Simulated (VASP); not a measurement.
# GeW: the relaxed cell at several levels, part 3 of 4

Aim: relax GeW with several functionals and dispersion schemes, and compare the cells. The cell is invented: it takes the structure of a Materials Project entry for MoWC2 (space group 25 there), with some of its atoms replaced by other elements, volume scaled by an estimate. It may not be a known or stable phase. LASPH is on for some levels and off for others; the table marks which.

VASP 6.6.1, plane waves and PAW; the level of theory is named at each step.

So far. Step 3 (Relaxation with LDA): It ends at 15.32 Å³/atom, +13.1 % from the start, with -0.08 GPa left. Step 4 (Relaxation with PBEsol): It ends at 15.52 Å³/atom, +14.6 % from the start, with -0.01 GPa left.

### Step 5. Relaxation with r2SCAN

This step: r2SCAN; plane waves and PAW (W, Ge_d); invented cell (VASP 6.6.1).

r2SCAN adds the kinetic-energy density, costs more than a GGA and is run with LASPH.

Input file INCAR:

```
SYSTEM = GeW
PREC = Accurate
ENCUT = 520
EDIFF = 1E-06
NELM = 100
ISMEAR = -1
SIGMA = 0.05
LREAL = .FALSE.
ALGO = Normal
METAGGA = R2SCAN
LASPH = .TRUE.
LORBIT = 11
LWAVE = .FALSE.
LCHARG = .FALSE.
KPAR = 2
IBRION = 2
NSW = 60
ISIF = 3
EDIFFG = -0.01
```

Input file POSCAR:

```
GeW
1.0
    3.0902380000      0.0000000000      0.0000000000
    0.0000000000      3.1804320000      0.0000000000
    0.0000000000      0.0000000000      5.5111910000
W Ge
2 2
Direct
    0.5000000000      0.5000000000      0.1660300800
    0.5000000000      0.0000000000      0.6671848100
    0.0000000000      0.0000000000      0.9987038200
    0.0000000000      0.5000000000      0.5013832800
```

Input file KPOINTS:

```
Automatic mesh
0
Gamma
6 6 4
0 0 0
```

Potentials, in the order of the species: W and Ge_d (PBE family, release 64).

The run is started by

```bash
mpirun -np 2 vasp_std
```

The log of the run:

```text
[banner, memory and clock lines left out]
running    2 mpi-ranks, on    1 nodes
[...]
[... a notice as in an earlier step ...]

 LDA part: xc-table for (None), standard interpolation
 POSCAR, INCAR and KPOINTS ok, starting setup
[...]
entering main loop
       N       E                     dE             d eps       ncg     rms          rms(c)
DAV:   1     0.232348947640E+03    0.23235E+03   -0.20712E+04  2720   0.452E+03
DAV:   2    -0.763181562456E+02   -0.30867E+03   -0.30362E+03  2320   0.836E+02
DAV:   3    -0.128595278449E+03   -0.52277E+02   -0.51742E+02  2800   0.199E+02
DAV:   4    -0.130586515209E+03   -0.19912E+01   -0.19767E+01  2872   0.463E+01
[...]
DAV:  12    -0.127824720357E+03    0.11527E-04   -0.55809E-05  3040   0.865E-02    0.312E-02
DAV:  13    -0.127824713945E+03    0.64118E-05   -0.90657E-06  3128   0.588E-02    0.123E-02
DAV:  14    -0.127824713736E+03    0.20970E-06   -0.12710E-06  1552   0.188E-02
   1 F= -.12782471E+03 E0= -.12782018E+03  d E =-.127825E+03
[... from here on, the cycles between the ionic steps are left out ...]
   2 F= -.12308880E+03 E0= -.12307910E+03  d E =0.473591E+01
   3 F= -.12948623E+03 E0= -.12948063E+03  d E =-.166152E+01
   4 F= -.12953364E+03 E0= -.12952792E+03  d E =-.170892E+01
   5 F= -.12953646E+03 E0= -.12953071E+03  d E =-.171175E+01
   6 F= -.12964909E+03 E0= -.12964441E+03  d E =-.112630E+00
   7 F= -.12967641E+03 E0= -.12967089E+03  d E =-.139952E+00
   8 F= -.12968088E+03 E0= -.12967605E+03  d E =-.144413E+00
   9 F= -.12968111E+03 E0= -.12967696E+03  d E =-.144643E+00
  10 F= -.12968149E+03 E0= -.12967708E+03  d E =-.145024E+00
  11 F= -.12968144E+03 E0= -.12967715E+03  d E =-.144977E+00
  12 F= -.12967990E+03 E0= -.12967614E+03  d E =0.153949E-02
  13 F= -.12968335E+03 E0= -.12967935E+03  d E =-.190675E-02
  14 F= -.12968397E+03 E0= -.12968014E+03  d E =-.628248E-03
  15 F= -.12968401E+03 E0= -.12968015E+03  d E =-.660594E-03
  16 F= -.12968400E+03 E0= -.12968015E+03  d E =-.655690E-03
  17 F= -.12968401E+03 E0= -.12968015E+03  d E =-.659636E-03
  18 F= -.12968429E+03 E0= -.12968049E+03  d E =-.284460E-03
  19 F= -.12968430E+03 E0= -.12968051E+03  d E =-.291691E-03
[...]
soft stop encountered!  aborting job ...
  20 F= -.12968430E+03 E0= -.12968051E+03  d E =-.294322E-03
[...]
opt :   1.1058  next Energy=  -129.684301 (dE=-0.295E-03)
 deleting file STOPCAR
```

The job ended after 15 min (2 MPI ranks of Intel Xeon Platinum 8375C at 2.90GHz (Ice Lake), shared host; peak memory 0.44 GiB).

The run was stopped at its time limit, by a STOPCAR file.

By then 20 ionic steps had been finished.

More ranks or a longer limit would be the way on, or going on from the last geometry.

### Step 6. Relaxation with PBE + D3(BJ)

This step: PBE with D3(BJ); plane waves and PAW (W, Ge_d); invented cell (VASP 6.6.1).

A dispersion term adds the long-range attraction that semilocal functionals lack. D3 with Becke-Johnson damping keeps a finite attraction at short range.

Changes to INCAR since step 5:

```diff
@@ -9,4 +9,4 @@
 ALGO = Normal
-METAGGA = R2SCAN
-LASPH = .TRUE.
+GGA = PE
+IVDW = 12
 LORBIT = 11
```

POSCAR is that of step 5.

KPOINTS is that of step 5.

The run is started by

```bash
mpirun -np 2 vasp_std
```

The log of the run:

```text
[... set-up lines as in an earlier step ...]
 entering main loop
       N       E                     dE             d eps       ncg     rms          rms(c)
[... 14 cycles as in an earlier step ...]
   1 F= -.34541386E+02 E0= -.34536980E+02  d E =-.345414E+02
[... from here on, the cycles between the ionic steps are left out ...]
   2 F= -.30642645E+02 E0= -.30632323E+02  d E =0.389874E+01
   3 F= -.36095950E+02 E0= -.36090091E+02  d E =-.155456E+01
   4 F= -.36155930E+02 E0= -.36150067E+02  d E =-.161454E+01
   5 F= -.36159982E+02 E0= -.36154136E+02  d E =-.161860E+01
   6 F= -.36302967E+02 E0= -.36297720E+02  d E =-.142985E+00
   7 F= -.36354628E+02 E0= -.36348759E+02  d E =-.194646E+00
   8 F= -.36339354E+02 E0= -.36335239E+02  d E =-.179372E+00
   9 F= -.36365940E+02 E0= -.36361706E+02  d E =-.205958E+00
  10 F= -.36366087E+02 E0= -.36360777E+02  d E =-.206105E+00
  11 F= -.36368789E+02 E0= -.36364415E+02  d E =-.208807E+00
  12 F= -.36356153E+02 E0= -.36352029E+02  d E =0.126361E-01
  13 F= -.36372645E+02 E0= -.36368447E+02  d E =-.385623E-02
  14 F= -.36373352E+02 E0= -.36369350E+02  d E =-.706610E-03
  15 F= -.36373354E+02 E0= -.36369346E+02  d E =-.708768E-03
  16 F= -.36373572E+02 E0= -.36369599E+02  d E =-.217529E-03
  17 F= -.36373572E+02 E0= -.36369601E+02  d E =-.218291E-03
  18 F= -.36373564E+02 E0= -.36369594E+02  d E =0.843615E-05
  19 F= -.36373614E+02 E0= -.36369643E+02  d E =-.413594E-04
  20 F= -.36373626E+02 E0= -.36369664E+02  d E =-.118759E-04
 trial-energy change:   -0.000012  1 .order   -0.000012   -0.000024   -0.000001
 step:   0.8495(harm=  0.8495)  dis= 0.00071  next Energy=   -36.373626 (dE=-0.123E-04)
 reached required accuracy - stopping structural energy minimisation
```

The job ended after 3.6 min (2 MPI ranks; peak memory 0.42 GiB).

OUTCAR, selected parts (step 6):

```text
 Edisp (eV)   -2.24552

 Edisp (eV)   -2.24566

  Total       0.01850     0.02971     0.02154     0.00000     0.00000     0.00000
  in kB       0.47635     0.76476     0.55443     0.00000     0.00000     0.00000
  external pressure =        0.60 kB  Pullay stress =        0.00 kB

 POSITION                                       TOTAL-FORCE (eV/Angst)
 -----------------------------------------------------------------------------------
      1.80862      1.57880      0.90613         0.000000      0.000000     -0.001207
      1.80862      0.00000      3.63030         0.000000      0.000000      0.001840
      0.00000      0.00000      0.00194         0.000000      0.000000      0.000030
      0.00000      1.57880      2.72630         0.000000      0.000000     -0.000662
 -----------------------------------------------------------------------------------
    total drift:                                0.000000      0.000000     -0.000887

  FREE ENERGIE OF THE ION-ELECTRON SYSTEM (eV)
  ---------------------------------------------------
  free  energy   TOTEN  =       -36.3736255323 eV

  energy  without entropy=      -36.3657034604  energy(sigma->0) =      -36.36966450

[... 2 parts as in an earlier step ...]

[... 2 further parts left out ...]
[key lines of the parts left out:]
E-fermi :   8.1243
```

Dispersion corrections of this kind ignore metallic screening and tend to overbind metals.

It ends at 15.56 Å³/atom, +14.9 % from the start, with 0.06 GPa left.

### Step 7. Relaxation with SCAN + D3(BJ)

This step: SCAN with D3(BJ); plane waves and PAW (W, Ge_d); invented cell (VASP 6.6.1).

SCAN adds the kinetic-energy density; it is numerically more delicate than r2SCAN.

Changes to INCAR since step 6:

```diff
@@ -9,4 +9,5 @@
 ALGO = Normal
-GGA = PE
+METAGGA = SCAN
 IVDW = 12
+LASPH = .TRUE.
 LORBIT = 11
```

POSCAR is that of step 6.

KPOINTS is that of step 6.

The run is started by

```bash
mpirun -np 2 vasp_std
```

The log of the run:

```text
[... set-up lines as in an earlier step ...]
 entering main loop
       N       E                     dE             d eps       ncg     rms          rms(c)
DAV:   1     0.182665297187E+03    0.18267E+03   -0.20642E+04  2712   0.451E+03
DAV:   2    -0.127878412322E+03   -0.31054E+03   -0.30546E+03  2320   0.837E+02
DAV:   3    -0.180717054266E+03   -0.52839E+02   -0.52326E+02  2840   0.201E+02
DAV:   4    -0.182640050107E+03   -0.19230E+01   -0.19171E+01  2832   0.462E+01
[...]
DAV:  12    -0.175400293408E+03    0.94806E-04   -0.59740E-04  3280   0.350E-01    0.297E-02
DAV:  13    -0.175400307774E+03   -0.14366E-04   -0.31384E-05  3320   0.102E-01    0.151E-02
DAV:  14    -0.175400307198E+03    0.57557E-06   -0.60132E-06  2408   0.394E-02
   1 F= -.17611183E+03 E0= -.17610743E+03  d E =-.176112E+03
[... from here on, the cycles between the ionic steps are left out ...]
   2 F= -.17229869E+03 E0= -.17229054E+03  d E =0.381314E+01
   3 F= -.17733966E+03 E0= -.17733432E+03  d E =-.122783E+01
   4 F= -.17737311E+03 E0= -.17736765E+03  d E =-.126128E+01
   5 F= -.17737493E+03 E0= -.17736944E+03  d E =-.126310E+01
   6 F= -.17752164E+03 E0= -.17751657E+03  d E =-.146704E+00
   7 F= -.17755523E+03 E0= -.17755064E+03  d E =-.180296E+00
   8 F= -.17755780E+03 E0= -.17755371E+03  d E =-.182862E+00
   9 F= -.17755779E+03 E0= -.17755376E+03  d E =-.182861E+00
  10 F= -.17755600E+03 E0= -.17755233E+03  d E =0.179914E-02
  11 F= -.17755961E+03 E0= -.17755575E+03  d E =-.181723E-02
  12 F= -.17755961E+03 E0= -.17755575E+03  d E =-.181141E-02
  13 F= -.17756023E+03 E0= -.17755658E+03  d E =-.626169E-03
  14 F= -.17756032E+03 E0= -.17755661E+03  d E =-.712568E-03
  15 F= -.17756073E+03 E0= -.17755708E+03  d E =-.411473E-03
  16 F= -.17756079E+03 E0= -.17755718E+03  d E =-.472737E-03
  17 F= -.17756074E+03 E0= -.17755713E+03  d E =0.556428E-04
  18 F= -.17756080E+03 E0= -.17755719E+03  d E =-.613649E-05
[...]
reached required accuracy - stopping structural energy minimisation
```

Wall time 14 min (2 MPI ranks); peak memory 0.43 GiB; 29 min of CPU time.

From OUTCAR (step 7):

```text
 Edisp (eV)   -0.62893

 Edisp (eV)   -0.62963

  Total      -0.02589     0.01626    -0.01704     0.00000     0.00000     0.00000
  in kB      -0.67861     0.42616    -0.44651     0.00000     0.00000     0.00000
  external pressure =       -0.23 kB  Pullay stress =        0.00 kB

 POSITION                                       TOTAL-FORCE (eV/Angst)
 -----------------------------------------------------------------------------------
      1.76824      1.58413      0.90522         0.000000      0.000000      0.008086
      1.76824      0.00000      3.63387         0.000000      0.000000     -0.007463
      0.00000      0.00000      0.00342         0.000000      0.000000      0.005130
      0.00000      1.58413      2.73201         0.000000      0.000000     -0.005753
 -----------------------------------------------------------------------------------
    total drift:                                0.000000      0.000000      0.046783

  FREE ENERGIE OF THE ION-ELECTRON SYSTEM (eV)
  ---------------------------------------------------
  free  energy   TOTEN  =      -177.5607970076 eV

  energy  without entropy=     -177.5535759755  energy(sigma->0) =     -177.55718649

[... 2 parts as in an earlier step ...]

[... 2 further parts left out ...]
[key lines of the parts left out:]
E-fermi :   8.0125
```

It ends at 15.28 Å³/atom, +12.9 % from the start, with -0.02 GPa left.

### Step 8. Relaxation with TPSS + D4

This step: TPSS with D4; plane waves and PAW (W, Ge_d); invented cell (VASP 6.6.1).

TPSS is an older meta-GGA. D4 lets the coefficients depend on atomic charges too.

Changes to INCAR since step 7:

```diff
@@ -9,4 +9,4 @@
 ALGO = Normal
-METAGGA = SCAN
-IVDW = 12
+METAGGA = TPSS
+IVDW = 13
 LASPH = .TRUE.
```

POSCAR is that of step 7.

KPOINTS is that of step 7.

The run is started by

```bash
mpirun -np 2 vasp_std
```

The log of the run:

```text
[... set-up lines as in an earlier step ...]
 entering main loop
       N       E                     dE             d eps       ncg     rms          rms(c)
DAV:   1     0.405007702685E+03    0.40501E+03   -0.23300E+04  2632   0.512E+03
DAV:   2     0.411214861347E+02   -0.36389E+03   -0.35811E+03  2320   0.983E+02
DAV:   3    -0.309550239065E+02   -0.72077E+02   -0.71246E+02  2952   0.253E+02
DAV:   4    -0.346775010943E+02   -0.37225E+01   -0.36932E+01  2984   0.723E+01
[...]
DAV:  14    -0.516857115612E+02    0.31794E-05   -0.52915E-06  2520   0.579E-02    0.561E-03
DAV:  15    -0.516857103770E+02    0.11842E-05   -0.81818E-07  1432   0.149E-02    0.153E-03
DAV:  16    -0.516857102196E+02    0.15742E-06   -0.39516E-07  1344   0.122E-02
   1 F= -.55161133E+02 E0= -.55156961E+02  d E =-.551611E+02
[... from here on, the cycles between the ionic steps are left out ...]
   2 F= -.51626343E+02 E0= -.51617923E+02  d E =0.353479E+01
   3 F= -.56255991E+02 E0= -.56250558E+02  d E =-.109486E+01
   4 F= -.56304311E+02 E0= -.56298826E+02  d E =-.114318E+01
   5 F= -.56306484E+02 E0= -.56301004E+02  d E =-.114535E+01
   6 F= -.56529173E+02 E0= -.56523214E+02  d E =-.222689E+00
   7 F= -.56599330E+02 E0= -.56594770E+02  d E =-.292846E+00
   8 F= -.56529213E+02 E0= -.56524383E+02  d E =-.222729E+00
   9 F= -.56599793E+02 E0= -.56595326E+02  d E =-.293309E+00
  10 F= -.56603614E+02 E0= -.56599546E+02  d E =-.297130E+00
  11 F= -.56604712E+02 E0= -.56600781E+02  d E =-.298228E+00
  12 F= -.56604850E+02 E0= -.56600909E+02  d E =-.298366E+00
  13 F= -.56578249E+02 E0= -.56573332E+02  d E =0.266002E-01
  14 F= -.56611739E+02 E0= -.56607688E+02  d E =-.688904E-02
  15 F= -.56611739E+02 E0= -.56607695E+02  d E =-.688918E-02
  16 F= -.56612339E+02 E0= -.56608472E+02  d E =-.600605E-03
  17 F= -.56612343E+02 E0= -.56608466E+02  d E =-.603851E-03
  18 F= -.56612496E+02 E0= -.56608657E+02  d E =-.153660E-03
  19 F= -.56612504E+02 E0= -.56608675E+02  d E =-.161123E-03
[...]
hard stop encountered!  aborting job ...
[...]
|     The electronic self-consistency was not achieved in the given           |
[...]
soft stop encountered!  aborting job ...
  20 F= -.56612526E+02 E0= -.56608729E+02  d E =-.759402E-02
 deleting file STOPCAR
```

Elapsed: 15 min, on 2 MPI ranks; peak memory 0.47 GiB.

The run was stopped at its time limit, by a STOPCAR file.

By then 19 ionic steps had been finished.

More ranks or a longer limit would be the way on, or going on from the last geometry.

### Step 9. Relaxation with optB88-vdW

This step: optB88-vdW; plane waves and PAW (W, Ge_d); invented cell (VASP 6.6.1).

optB88-vdW pairs nonlocal correlation with a B88-type exchange refitted to the binding of molecular dimers. LUSE_VDW switches on a nonlocal correlation term for dispersion.

Changes to INCAR since step 8:

```diff
@@ -9,4 +9,7 @@
 ALGO = Normal
-METAGGA = TPSS
-IVDW = 13
+GGA = BO
+AGGAC = 0
+LUSE_VDW = .TRUE.
+PARAM1 = 0.1833333333
+PARAM2 = 0.22
 LASPH = .TRUE.
```

POSCAR is that of step 8.

KPOINTS is that of step 8.

The run is started by

```bash
mpirun -np 2 vasp_std
```

The log of the run:

```text
[banner, memory and clock lines left out]
running    2 mpi-ranks, on    1 nodes
[...]
|                                                                             |
|               ----> ADVICE to this user running VASP <----                  |
|                                                                             |
|     You have switched on vdW-DFT.                                           |
|     This routine was written and supplied by Jiri Klimes. We recommend      |
|     that you carefully read and cite the following publications:            |
|       J. Klimes, D.R. Bowler, A. Michelides                                 |
|          J. Phys.: Cond Matt. 22 022201 (2010)                              |
|       J. Klimes, D.R. Bowler, A. Michelides                                 |
|          Phys. Rev. B. 83, 195131 (2011)                                    |
|     and references therein.                                                 |
|                                                                             |

[...]
3 F= -.22064606E+02 E0= -.22058371E+02  d E =-.201980E+01
   4 F= -.22122880E+02 E0= -.22116689E+02  d E =-.207807E+01
   5 F= -.22127662E+02 E0= -.22121501E+02  d E =-.208285E+01
   6 F= -.22218673E+02 E0= -.22213682E+02  d E =-.910114E-01
   7 F= -.22248749E+02 E0= -.22242262E+02  d E =-.121087E+00
   8 F= -.22252881E+02 E0= -.22246704E+02  d E =-.125219E+00
   9 F= -.22253233E+02 E0= -.22247346E+02  d E =-.125571E+00
  10 F= -.22253315E+02 E0= -.22247364E+02  d E =-.125653E+00
  11 F= -.22251731E+02 E0= -.22246256E+02  d E =0.158453E-02
  12 F= -.22254859E+02 E0= -.22249128E+02  d E =-.154423E-02
  13 F= -.22255358E+02 E0= -.22249903E+02  d E =-.498493E-03
  14 F= -.22255377E+02 E0= -.22249884E+02  d E =-.517562E-03
  15 F= -.22255375E+02 E0= -.22249894E+02  d E =-.515074E-03
  16 F= -.22255376E+02 E0= -.22249888E+02  d E =-.516915E-03
  17 F= -.22255540E+02 E0= -.22250122E+02  d E =-.163450E-03
  18 F= -.22255540E+02 E0= -.22250120E+02  d E =-.163622E-03
  19 F= -.22255496E+02 E0= -.22250134E+02  d E =0.441240E-04
  20 F= -.22255586E+02 E0= -.22250186E+02  d E =-.459516E-04
  21 F= -.22255581E+02 E0= -.22250176E+02  d E =-.405190E-04
  22 F= -.22255585E+02 E0= -.22250183E+02  d E =-.445170E-04
[...]
reached required accuracy - stopping structural energy minimisation
```

It took 13 min on 2 MPI ranks; peak memory 0.75 GiB.

OUTCAR, selected parts (step 9):

```text
  Total       -0.0014198      0.0239463     -0.0222797      0.0000000      0.0000000      0.0000000
  in kB       -0.0352973      0.5953357     -0.5539029      0.0000000      0.0000000      0.0000000
  external PRESSURE =       0.0020451 kB  Pullay stress =       0.0000000 kB

 POSITION                                       TOTAL-FORCE (eV/Angst)
 -----------------------------------------------------------------------------------
      1.79307      1.61332      0.92587         0.000000      0.000000      0.002881
      1.79307      0.00000      3.71085         0.000000      0.000000     -0.003012
      0.00000      0.00000      0.00189         0.000000      0.000000      0.004676
      0.00000      1.61332      2.78711         0.000000      0.000000     -0.004545
 -----------------------------------------------------------------------------------
    total drift:                               -0.000000      0.000000      0.000034

  FREE ENERGIE OF THE ION-ELECTRON SYSTEM (eV)
  ---------------------------------------------------
  free  energy   TOTEN  =       -22.2555845530 eV

  energy  without entropy=      -22.2447811972  energy(sigma->0) =      -22.25018288

[... 2 parts as in an earlier step ...]

[... 2 further parts left out ...]
[key lines of the parts left out:]
E-fermi :   7.5566
```

It ends at 16.11 Å³/atom, +19.0 % from the start, with 0.00 GPa left.

[end of part 3 of 4]

[Lines on the potential files, build, host, timing and source positions are cut from VASP's logs without a mark.]

[Logs are printed without paths, hosts, clocks, repeated set-up lines and the standing remarks that a program may print on its own settings, such as how far it seeks lower states.]

[Hosts, paths, dates, database ids (printed as entryN), source tags and the programs' standing remarks are cut or masked in the printed files.]

[A measured line is paired with the nearest computed mode of its activity, which favours agreement.]

[In band tables of VASP the shares of atoms and orbitals are scaled to a sum of 1 inside the atoms' spheres.]
